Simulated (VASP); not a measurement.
# Hf8AlO16 (a cell with a defect) in VASP: a series of runs

The runs below take Hf8AlO16 (a cell with a defect) through single point, with PBE.

All numbers are computed with VASP 6.6.1; they aren't measurements. Logs are shortened: lines on timing, memory, paths and dates and some standing lists are left out, and cuts for length are marked.

## Step 1: The cell of the first run

The cell holds a defect, 25 atoms: a = 7.192 Å, b = 7.352 Å, c = 7.330 Å, α = 58.66°, β = 60.82°, γ = 60.52°.

## Step 2: Single point, PBE, collinear spin

INCAR

```
SYSTEM = Hf8AlO16
PREC = Accurate
ENCUT = 520
EDIFF = 1E-6
ISMEAR = -1
SIGMA = 0.01
LREAL = .FALSE.
LASPH = .TRUE.
NELM = 200
ALGO = Normal
ISIF = 2
LWAVE = .FALSE.
LCHARG = .FALSE.
ISPIN = 2
MAGMOM = 0.01 0.1 0.06 0 0.01 0.08 0.02 0.01 0.01 0.01 0.02 0.01 0.02 0 0.02 0 0 0.01 0 0.01 0 0 0.01 0 0.01
LORBIT = 11
NUPDOWN = 1.0
LMAXMIX = 4
GGA = PE
NBANDS = 112
GGA_COMPAT = .FALSE.
```

KPOINTS

```
regular mesh
0
G
  1 1 1
  0 0 0
```

POSCAR

```
Hf8AlO16
1.0
    0.0000000000      5.0697034800      5.1017273300
    5.2943205200      0.0000000000      5.1017273300
    5.2943205200      5.0697034800      0.0000000000
Hf O Al
8 16 1
Direct
    0.2499298237      0.0224663492      0.0067271988
    0.7542015794      0.5046973356      0.5412185623
    0.2950826252      0.4259341525      0.9426065266
    0.7744493064      0.9715824635      0.4923062396
    0.2429543395     -0.0221616693      0.5133111926
    0.7159468810      0.5245245497      0.0295316297
    0.2617308225      0.4513999986      0.5125541067
    0.7293404772      1.0178595246      0.9477080984
    0.0210499312      0.3161001925      0.0611359406
    0.5533062600      0.8401888329      0.5422371030
    0.3969737811      0.5804716364      0.5936257717
    0.9024879162      0.9841248676      0.1361101045
    0.1128042392      0.3885928043      0.3327894743
    0.6097286634      0.8757092108      0.8554394730
    0.3228672749      0.6632393268      0.1281815900
    0.8430114792      0.1523721764      0.6063657928
    0.1110873943      0.8731500366      0.3992706593
    0.6208920164      0.3567572537      0.9033026492
    0.4033151298      0.0702044928      0.1610742889
    0.8999620743      0.5664493029      0.6890647853
    0.1970592268      0.1441152201      0.7044420184
    0.7484855665      0.6663689588      0.2039160915
    0.0769543407      0.7668941681      0.8723566040
    0.5803858860      0.2888516708      0.3432821389
    1.0380999376      0.6954527257      0.1673480781
```

Potentials or basis: VASP PAW PBE potentials, release 64 (Hf_pv, O, Al).

On the command line:

```bash
cat potpaw_PBE.64/Hf_pv/POTCAR potpaw_PBE.64/O/POTCAR potpaw_PBE.64/Al/POTCAR > POTCAR
mpirun -np 1 vasp_gam > vasp.out
```

OUTCAR:

```text
SYSTEM = Hf8AlO16
   PREC = Accurate
   ENCUT = 520
   EDIFF = 1E-6
   ISMEAR = -1
   LREAL = .FALSE.
   LASPH = .TRUE.
   NELM = 200
   ISIF = 2
   ISPIN = 2
   LORBIT = 11
   NUPDOWN = 1.0
   GGA = PE

 ion  position               nearest neighbor table
   1  0.250  0.022  0.007-  21 2.07   9 2.07  19 2.15  15 2.17  14 2.19  12 2.31  17 2.34  25 2.90
                             3 2.91   8 3.24   7 3.34   5 3.53   6 3.53   4 3.54   6 3.80   5 3.82
   2  0.754  0.505  0.541-  22 2.13  20 2.14  10 2.16  18 2.17  16 2.17  11 2.22  13 2.25  25 2.65
                             3 3.25   8 3.28   4 3.33   7 3.38   6 3.53   5 3.61   5 3.76   6 3.82
   3  0.295  0.426  0.943-  18 2.04  11 2.08   9 2.11  23 2.14  19 2.21  13 2.42  25 2.62  15 2.83
                             1 2.91   8 3.09   7 3.18   2 3.25   5 3.59   6 3.63   5 3.72   6 3.82
   4  0.774  0.972  0.492-  17 2.01  10 2.04  24 2.05  14 2.19  16 2.22  12 2.27  20 2.43  25 3.20
                             2 3.33   8 3.37   5 3.47   1 3.54   6 3.57   7 3.64   6 3.68   7 3.70
   5  0.243  0.978  0.513-  10 2.02  17 2.09  21 2.12  19 2.12  23 2.30  16 2.40  11 2.40  13 2.45
                             4 3.47   8 3.51   1 3.53   7 3.55   3 3.59   2 3.61   3 3.72   4 3.73
   6  0.716  0.525  0.030-   9 2.01  20 2.11  14 2.11  24 2.14  22 2.17  18 2.34  15 2.34   8 3.40
                             7 3.46   2 3.53   1 3.53   4 3.57   3 3.63   4 3.68   1 3.80   2 3.82
   7  0.262  0.451  0.513-  11 2.06  24 2.07  21 2.10  20 2.20  15 2.34  13 2.36  17 2.52  25 2.93
                             3 3.18   1 3.34   2 3.38   6 3.46   5 3.55   4 3.64   4 3.70   5 3.81
   8  0.729  0.018  0.948-  16 2.03  19 2.06  18 2.10  14 2.12  12 2.13  22 2.25  23 2.27  25 2.73
                             3 3.09   1 3.24   2 3.28   4 3.37   6 3.40   5 3.51
   9  0.021  0.316  0.061-   6 2.01   1 2.07   3 2.11
  10  0.553  0.840  0.542-   5 2.02   4 2.04   2 2.16
  11  0.397  0.580  0.594-   7 2.06   3 2.08   2 2.22   5 2.40
  12  0.902  0.984  0.136-  25 1.78   8 2.13   4 2.27   1 2.31
  13  0.113  0.389  0.333-  25 1.86   2 2.25   7 2.36   3 2.42   5 2.45
  14  0.610  0.876  0.855-   6 2.11   8 2.12   4 2.19   1 2.19
  15  0.323  0.663  0.128-  25 1.83   1 2.17   7 2.34   6 2.34   3 2.83
  16  0.843  0.152  0.606-   8 2.03   2 2.17   4 2.22   5 2.40
  17  0.111  0.873  0.399-   4 2.01   5 2.09   1 2.34   7 2.52
  18  0.621  0.357  0.903-   3 2.04   8 2.10   2 2.17   6 2.34
  19  0.403  0.070  0.161-   8 2.06   5 2.12   1 2.15   3 2.21
  20  0.900  0.566  0.689-   6 2.11   2 2.14   7 2.20   4 2.43
  21  0.197  0.144  0.704-   1 2.07   7 2.10   5 2.12
  22  0.748  0.666  0.204-  25 2.07   2 2.13   6 2.17   8 2.25
  23  0.077  0.767  0.872-  25 1.84   3 2.14   8 2.27   5 2.30
  24  0.580  0.289  0.343-   4 2.05   7 2.07   6 2.14
  25  0.038  0.695  0.167-  12 1.78  15 1.83  23 1.84  13 1.86  22 2.07   3 2.62   2 2.65   8 2.73
                             1 2.90   7 2.93   4 3.20

  LATTYP: Found a face centered orthorhombic cell.
 ALAT       =    10.1394069600
 B/A-ratio  =     1.0063167107
 C/A-ratio  =     1.0443057549

  Lattice vectors:

 A1 = (  -5.2943205200,   0.0000000000,  -5.1017273300)
 A2 = (  -5.2943205200,   5.0697034800,   0.0000000000)
 A3 = (   0.0000000000,   5.0697034800,  -5.1017273300)

Analysis of symmetry for initial positions (statically):
=====================================================================
 Subroutine PRICEL returns:
 Original cell was already a primitive cell.

 Routine SETGRP: Setting up the symmetry group for a
 face centered orthorhombic supercell.

 Subroutine GETGRP returns: Found  1 space group operations
 (whereof  1 operations were pure point group operations)
 out of a pool of  8 trial point group operations.

The static configuration has the point symmetry C_1 .

Analysis of symmetry for dynamics (positions and initial velocities):
=====================================================================
 Subroutine PRICEL returns:
 Original cell was already a primitive cell.

 Routine SETGRP: Setting up the symmetry group for a
 face centered orthorhombic supercell.

 Subroutine GETGRP returns: Found  1 space group operations
 (whereof  1 operations were pure point group operations)
 out of a pool of  8 trial point group operations.

The dynamic configuration has the point symmetry C_1 .

Analysis of structural, dynamic, and magnetic symmetry:
=====================================================================
 Subroutine PRICEL returns:
 Original cell was already a primitive cell.

 Routine SETGRP: Setting up the symmetry group for a
 face centered orthorhombic supercell.

 Subroutine GETGRP returns: Found  1 space group operations
 (whereof  1 operations were pure point group operations)
 out of a pool of  8 trial point group operations.

The overall configuration has the point symmetry C_1 .

 Subroutine INISYM returns: Found  1 space group operations
 (whereof  1 operations are pure point group operations),
[... 117 lines left out ...]
   NELM   =    200;   NELMIN=  2; NELMDL= -5     # of ELM steps
   EDIFF  = 0.1E-05   stopping-criterion for ELM
   LREAL  =      F    real-space projection
   EDIFFG = 0.1E-04   stopping-criterion for IOM
   NSW    =      0    number of steps for IOM
   IBRION =     -1    ionic relax: 0-MD 1-quasi-New 2-CG
   NFREE  =      0    steps in history (QN), initial steepest desc. (CG)
   ISIF   =      2    stress and relaxation
   ISYM   =      2    0-nonsym 1-usesym 2-fastsym
   POTIM  = 0.5000    time-step for ionic-motion
   TEBEG  =    0.0;   TEEND  =   0.0 temperature during run
   PSTRESS=    0.0 pullay stress
   NELECT =     179.0000    total number of electrons
   NUPDOWN=       1.0000    fix difference up-down
   EMIN   =  10.00;   EMAX   =-10.00  energy-range for DOS
   EFERMI =   0.00;   METHOD = LEGACY
   ISMEAR =    -1;   SIGMA  =   0.01  broadening in eV -4-tet -1-fermi 0-gaus
   EFERMI_NEDOS =   21; number of points for ismear=-14 and -15
   IALGO  =     38    algorithm
   IMIX   =      4    mixing-type and parameters
     AMIX     =   0.40;   BMIX     =  1.00
     AMIX_MAG =   1.60;   BMIX_MAG =  1.00
  volume/ion in A,a.u.               =      10.95        73.93
  Fermi-wavevector in a.u.,A,eV,Ry     =   1.420733  2.684796 27.463122  2.018483
  Thomas-Fermi vector in A             =   2.541617
   LORBIT       =     11    0 simple, 1 ext, 2 COOP (PROOUT), +10 PAW based schemes
   GGA     = PE    functional components
   LHFCALC =     F    Hartree Fock is set to
   AEXX    =    0.0000 exact exchange contribution
   IVDW    =     0    specifies the selected vdW correction
   LEPSILON=     F    determine dielectric tensor
   LRPA    =     F    only Hartree local field effects (RPA)
 spin polarized calculation
  energy-cutoff  :      520.00
  volume of cell :      273.87
 maximum number of plane-waves:      3694
 NGX is ok and might be reduce to    54
   NGX = 27   NGY = 27   NGZ = 27

 number of electron     178.9999998 magnetization       1.0000045

 Free energy of the ion-electron system (eV)
  ---------------------------------------------------
  ext. energy  EPLUGINS =         0.00000000
  ---------------------------------------------------
  free energy    TOTEN  =      -241.42012124 eV

  energy without entropy =     -241.42012124  energy(sigma->0) =     -241.42012124

 E-fermi :   6.5393     XC(G=0): -11.8013

 val. band max:        6.6713992519   @ k =   0.0000   0.0000   0.0000
 cond. band min:       7.5843166529   @ k =   0.0000   0.0000   0.0000
 fundamental gap:      0.9129174009
 Fermi energy:         6.9473914380

 spin component 1

 k-point     1 :       0.0000    0.0000    0.0000
  band No.  band energies     occupation
      1     -25.7640      1.00000
      2     -25.7259      1.00000
      3     -25.7070      1.00000
      4     -25.6993      1.00000
      5     -25.6561      1.00000
      6     -25.6144      1.00000
[... 93 lines left out ...]
    100       9.5511      0.00000
    101       9.6034      0.00000
 Fermi energy:         6.5393295845

 spin component 2

 k-point     1 :       0.0000    0.0000    0.0000
  band No.  band energies     occupation
      1     -25.7487      1.00000
      2     -25.7087      1.00000
      3     -25.6863      1.00000
      4     -25.6642      1.00000
      5     -25.6334      1.00000
      6     -25.5899      1.00000
[... 93 lines left out ...]
    100       9.5905      0.00000
    101       9.6978      0.00000
 [bands above 101 left out]

------------------------ aborting loop because EDIFF is reached ----------------------------------------

  FORCE on cell =-STRESS in cart. coord.  units (eV):
  Direction    XX          YY          ZZ          XY          YZ          ZX
  --------------------------------------------------------------------------------------
  -------------------------------------------------------------------------------------
  Total       16.8313161      8.1565789     15.9808040     -1.3288727      1.3202670     -0.4191032
  in kB       98.4665292     47.7176007     93.4908653     -7.7741685      7.7238231     -2.4518365
  external PRESSURE =      79.8916651 kB  Pullay stress =       0.0000000 kB

 VOLUME and BASIS-vectors are now :
 -----------------------------------------------------------------------------
  energy-cutoff  :      520.00
  volume of cell :      273.87
      direct lattice vectors                 reciprocal lattice vectors
     0.000000000  5.069703480  5.101727330    -0.094440825  0.098625097  0.098006022
     5.294320520  0.000000000  5.101727330     0.094440825 -0.098625097  0.098006022
     5.294320520  5.069703480  0.000000000     0.094440825  0.098625097 -0.098006022

 POSITION                                       TOTAL-FORCE (eV/Angst)
 -----------------------------------------------------------------------------------
      0.15456      1.30118      1.38969         0.061924      0.016114      0.014175
      5.53741      6.56740      6.42256         0.059128     -0.021206     -0.030296
      7.24549      6.27472      3.67843        -0.035070      0.025023     -0.000440
      7.75030      6.42207      8.90778        -0.007741     -0.012349     -0.021046
      7.89462      3.83404      6.22815        -0.060474      0.024724      0.003156
      2.93335      3.77935      6.32855        -0.007362      0.028579      0.040404
[... 17 lines left out ...]
      3.34672      4.68272      4.43461         0.038827      0.022791      0.018731
      4.56794      1.04156      3.74239         0.013302      0.000008     -0.013753
 -----------------------------------------------------------------------------------
    total drift:                                0.001139      0.000770      0.000332

  FREE ENERGIE OF THE ION-ELECTRON SYSTEM (eV)
  ---------------------------------------------------
  free  energy   TOTEN  =      -241.4201212443 eV

  energy  without entropy=     -241.4201212443  energy(sigma->0) =     -241.42012124

 total charge

# of ion       s       p       d       tot
------------------------------------------
    1        0.313   6.607   1.551   8.472
    2        0.301   6.598   1.534   8.433
    3        0.345   6.604   1.654   8.603
    4        0.318   6.612   1.486   8.416
    5        0.316   6.555   1.394   8.265
    6        0.316   6.573   1.433   8.322
[... 17 lines left out ...]
   24        1.561   3.550   0.000   5.110
   25        0.361   0.470   0.000   0.832
--------------------------------------------------
tot         27.892 110.058  12.088 150.037

 magnetization (x)

# of ion       s       p       d       tot
------------------------------------------
    1       -0.000   0.000   0.001   0.000
    2        0.009   0.030   0.236   0.275
    3       -0.000   0.000   0.001   0.001
    4        0.002   0.002   0.038   0.042
    5        0.009   0.003   0.028   0.040
    6        0.013   0.001   0.029   0.043
[... 17 lines left out ...]
   24        0.000   0.002   0.000   0.002
   25        0.025   0.032   0.000   0.057
--------------------------------------------------
tot          0.084   0.176   0.377   0.637
```

It used 190 s of CPU time on 1 thread of Intel Xeon 8481C (shared host).

What came out:

```yaml
Free_energy: -241.4201 eV
Pressure: 8.0 GPa
Largest_force: 0.125 eV/Å
Net_moment: 1.00 μB per cell
Site_moments: Hf +0.00, +0.28, +0.04, +0.01 (each value once); O +0.00, +0.01, +0.03, -0.00 (each value once); Al +0.06 μB
Valence_electrons_inside_the_program's_atomic_spheres: Hf 8.47, 8.43, 8.60, 8.42, 8.27, 8.32, 8.58 (each value once); O 5.12, 5.13, 5.11, 5.07, 5.10, 5.14, 5.09 (each value once); Al 0.83
```

Forces in eV/Å, atoms in the order of the input:
```
Hf   0.062  0.016  0.014
Hf   0.059 -0.021 -0.030
Hf  -0.035  0.025  0.000
Hf  -0.008 -0.012 -0.021
Hf  -0.060  0.025  0.003
Hf  -0.007  0.029  0.040
Hf  -0.043  0.011 -0.007
Hf   0.002 -0.041 -0.020
O   -0.055 -0.044  0.055
O   -0.020 -0.017  0.033
O   -0.004  0.047 -0.087
O    0.034 -0.035  0.010
O    0.032  0.039 -0.038
O    0.031  0.057  0.021
O    0.031  0.047  0.077
O    0.050  0.038 -0.048
O    0.092 -0.026  0.007
O   -0.080 -0.089 -0.036
O   -0.041 -0.061  0.009
O   -0.020 -0.031 -0.021
O   -0.009  0.042  0.058
O   -0.023 -0.004 -0.032
O   -0.040 -0.016  0.011
O    0.039  0.023  0.019
Al   0.013  0.000 -0.014
```

Caveat: the k points lie up to 1.06 Å⁻¹ apart, too coarse for converged energies, forces and pressures; spin-orbit coupling is left out, which moves the levels of the heavy elements; the total moment is fixed, so each spin has its own Fermi level and the state may be an excited one.

## Step 3: Single point, PBE, collinear spin

INCAR

```
SYSTEM = Hf8AlO16
ALGO     = Normal         ! electronic algorithm
EDIFF    = 1E-6           ! SCF threshold, eV
ENCUT    = 520            ! plane-wave cutoff, eV
GGA      = PE             ! functional
GGA_COMPAT= .False.      
ISIF     = 2              ! what is computed and relaxed
ISMEAR   = -1             ! smearing method
ISPIN    = 2              ! spin polarisation
LASPH    = .True.         ! aspherical terms in the spheres
LCHARG   = .False.        ! write CHGCAR
LMAXMIX  = 4              ! l up to which the mixer works
LORBIT   = 11             ! projections on sites
LREAL    = .False.        ! projectors in reciprocal space
LWAVE    = .False.        ! write WAVECAR
MAGMOM   = 0.01 0.1 0.06 0 0.01 0.08 0.02 0.01 0.01 0.01 0.02 0.01 0.02 0 0.02 0 0 0.01 0 0.01 0 0 0.01 0 0.01 ! initial moments
NBANDS   = 112            ! bands
NELM     = 200            ! most SCF steps
NUPDOWN  = 1.0            ! fixed moment
PREC     = Accurate       ! precision mode
SIGMA    = 0.01           ! smearing width, eV
```

KPOINTS

```
k-points
0
Gamma
  1 1 1
  0 0 0
```

POSCAR

```
Hf8AlO16
1.0
    0.0000000000      5.0697034800      5.1017273300
    5.2943205200      0.0000000000      5.1017273300
    5.2943205200      5.0697034800      0.0000000000
Hf O Al
8 16 1
Direct
    0.2322241161      0.0190817490      0.0134652038
    0.6765449836      0.5341204637      0.5953311775
    0.3446764490      0.4554241319      0.9650784561
    0.7774054505      0.9986765339      0.4720409964
    0.2317805827      0.0432670451      0.4756728244
    0.7079400413      0.5421148102      0.0018677441
    0.2439583872      0.5121972735      0.4677568076
    0.7541499267      1.0034718394      0.9501503414
   -0.0031362301      0.3100724693      0.1035148818
    0.5317293157      0.8731068381      0.5145981511
    0.3941945238      0.4390595341      0.6774350146
    0.9162045323      0.9124214206      0.1826123950
    0.1583066942      0.3796401270      0.3223819712
    0.6029764846      0.9086072401      0.8316912487
    0.3476243386      0.6652602524      0.1069923878
    0.8613114771      0.1503870450      0.6022899010
    0.1462325179      0.8570337621      0.4081438891
    0.6952723621      0.3078792509      0.9323926547
    0.4063474861      0.1048448673      0.1167673293
    0.8991610734      0.6002996984      0.6524127082
    0.1824757499      0.1499626363      0.7221655212
    0.6573127374      0.6757226367      0.2282660776
    0.0477818951      0.7208546365      0.9110374953
    0.5631998179      0.2933884937      0.3460127264
    0.9387319555      0.5786064868      0.2112416126
```

Potentials or basis: VASP PAW PBE potentials, release 64 (Hf_pv, O, Al).

On the command line:

```bash
cat potpaw_PBE.64/Hf_pv/POTCAR potpaw_PBE.64/O/POTCAR potpaw_PBE.64/Al/POTCAR > POTCAR
mpirun -np 1 vasp_gam > vasp.out
```

Run time: 5.3 min. Hardware: 1 thread of Intel Xeon (Emerald Rapids), shared host; peak memory 0.53 GiB.

It converged, with:

* Free energy: -239.4716 eV
* Pressure: 9.3 GPa
* Largest force: 0.158 eV/Å
* Net moment: 1.00 μB per cell
* Site moments: Hf +0.01, +0.23, +0.14, +0.02, +0.18, +0.04 (each value once); O +0.01, -0.00, +0.02, +0.00 (each value once); Al +0.01 μB
* Valence electrons inside the program's atomic spheres: Hf 8.31, 8.71, 8.75, 8.29, 8.48, 8.45, 8.38, 8.54; O 5.03, 5.13, 5.11, 5.05, 5.21, 5.10, 5.12, 5.09, 5.14, 5.07 (each value once); Al 0.86

Forces in eV/Å, atoms in the order of the input:
```
Hf   0.006  0.038  0.008
Hf   0.133  0.038 -0.077
Hf  -0.079  0.053 -0.001
Hf  -0.008 -0.027 -0.037
Hf   0.018 -0.045  0.087
Hf   0.013 -0.042 -0.045
Hf  -0.049 -0.004  0.020
Hf   0.033 -0.071 -0.009
O   -0.050 -0.055 -0.021
O   -0.007 -0.018 -0.027
O    0.061 -0.014  0.057
O    0.062 -0.022  0.025
O   -0.052  0.125  0.002
O   -0.007  0.069  0.014
O    0.010  0.051  0.028
O   -0.026  0.070 -0.045
O    0.011 -0.020 -0.005
O    0.010 -0.103 -0.021
O   -0.011 -0.039  0.028
O   -0.008 -0.028 -0.015
O   -0.023  0.059 -0.010
O   -0.051 -0.051 -0.030
O    0.032  0.009  0.030
O    0.026  0.039  0.003
Al  -0.042 -0.010  0.040
```

Stress tensor (GPa, compression positive):
```
10.46 -2.05 -5.76
-2.05  7.70 -0.01
-5.76 -0.01  9.71
```

Caveat: the k points lie up to 1.06 Å⁻¹ apart, too coarse for converged energies, forces and pressures; spin-orbit coupling is left out, which moves the levels of the heavy elements; the total moment is fixed, so each spin has its own Fermi level and the state may be an excited one.
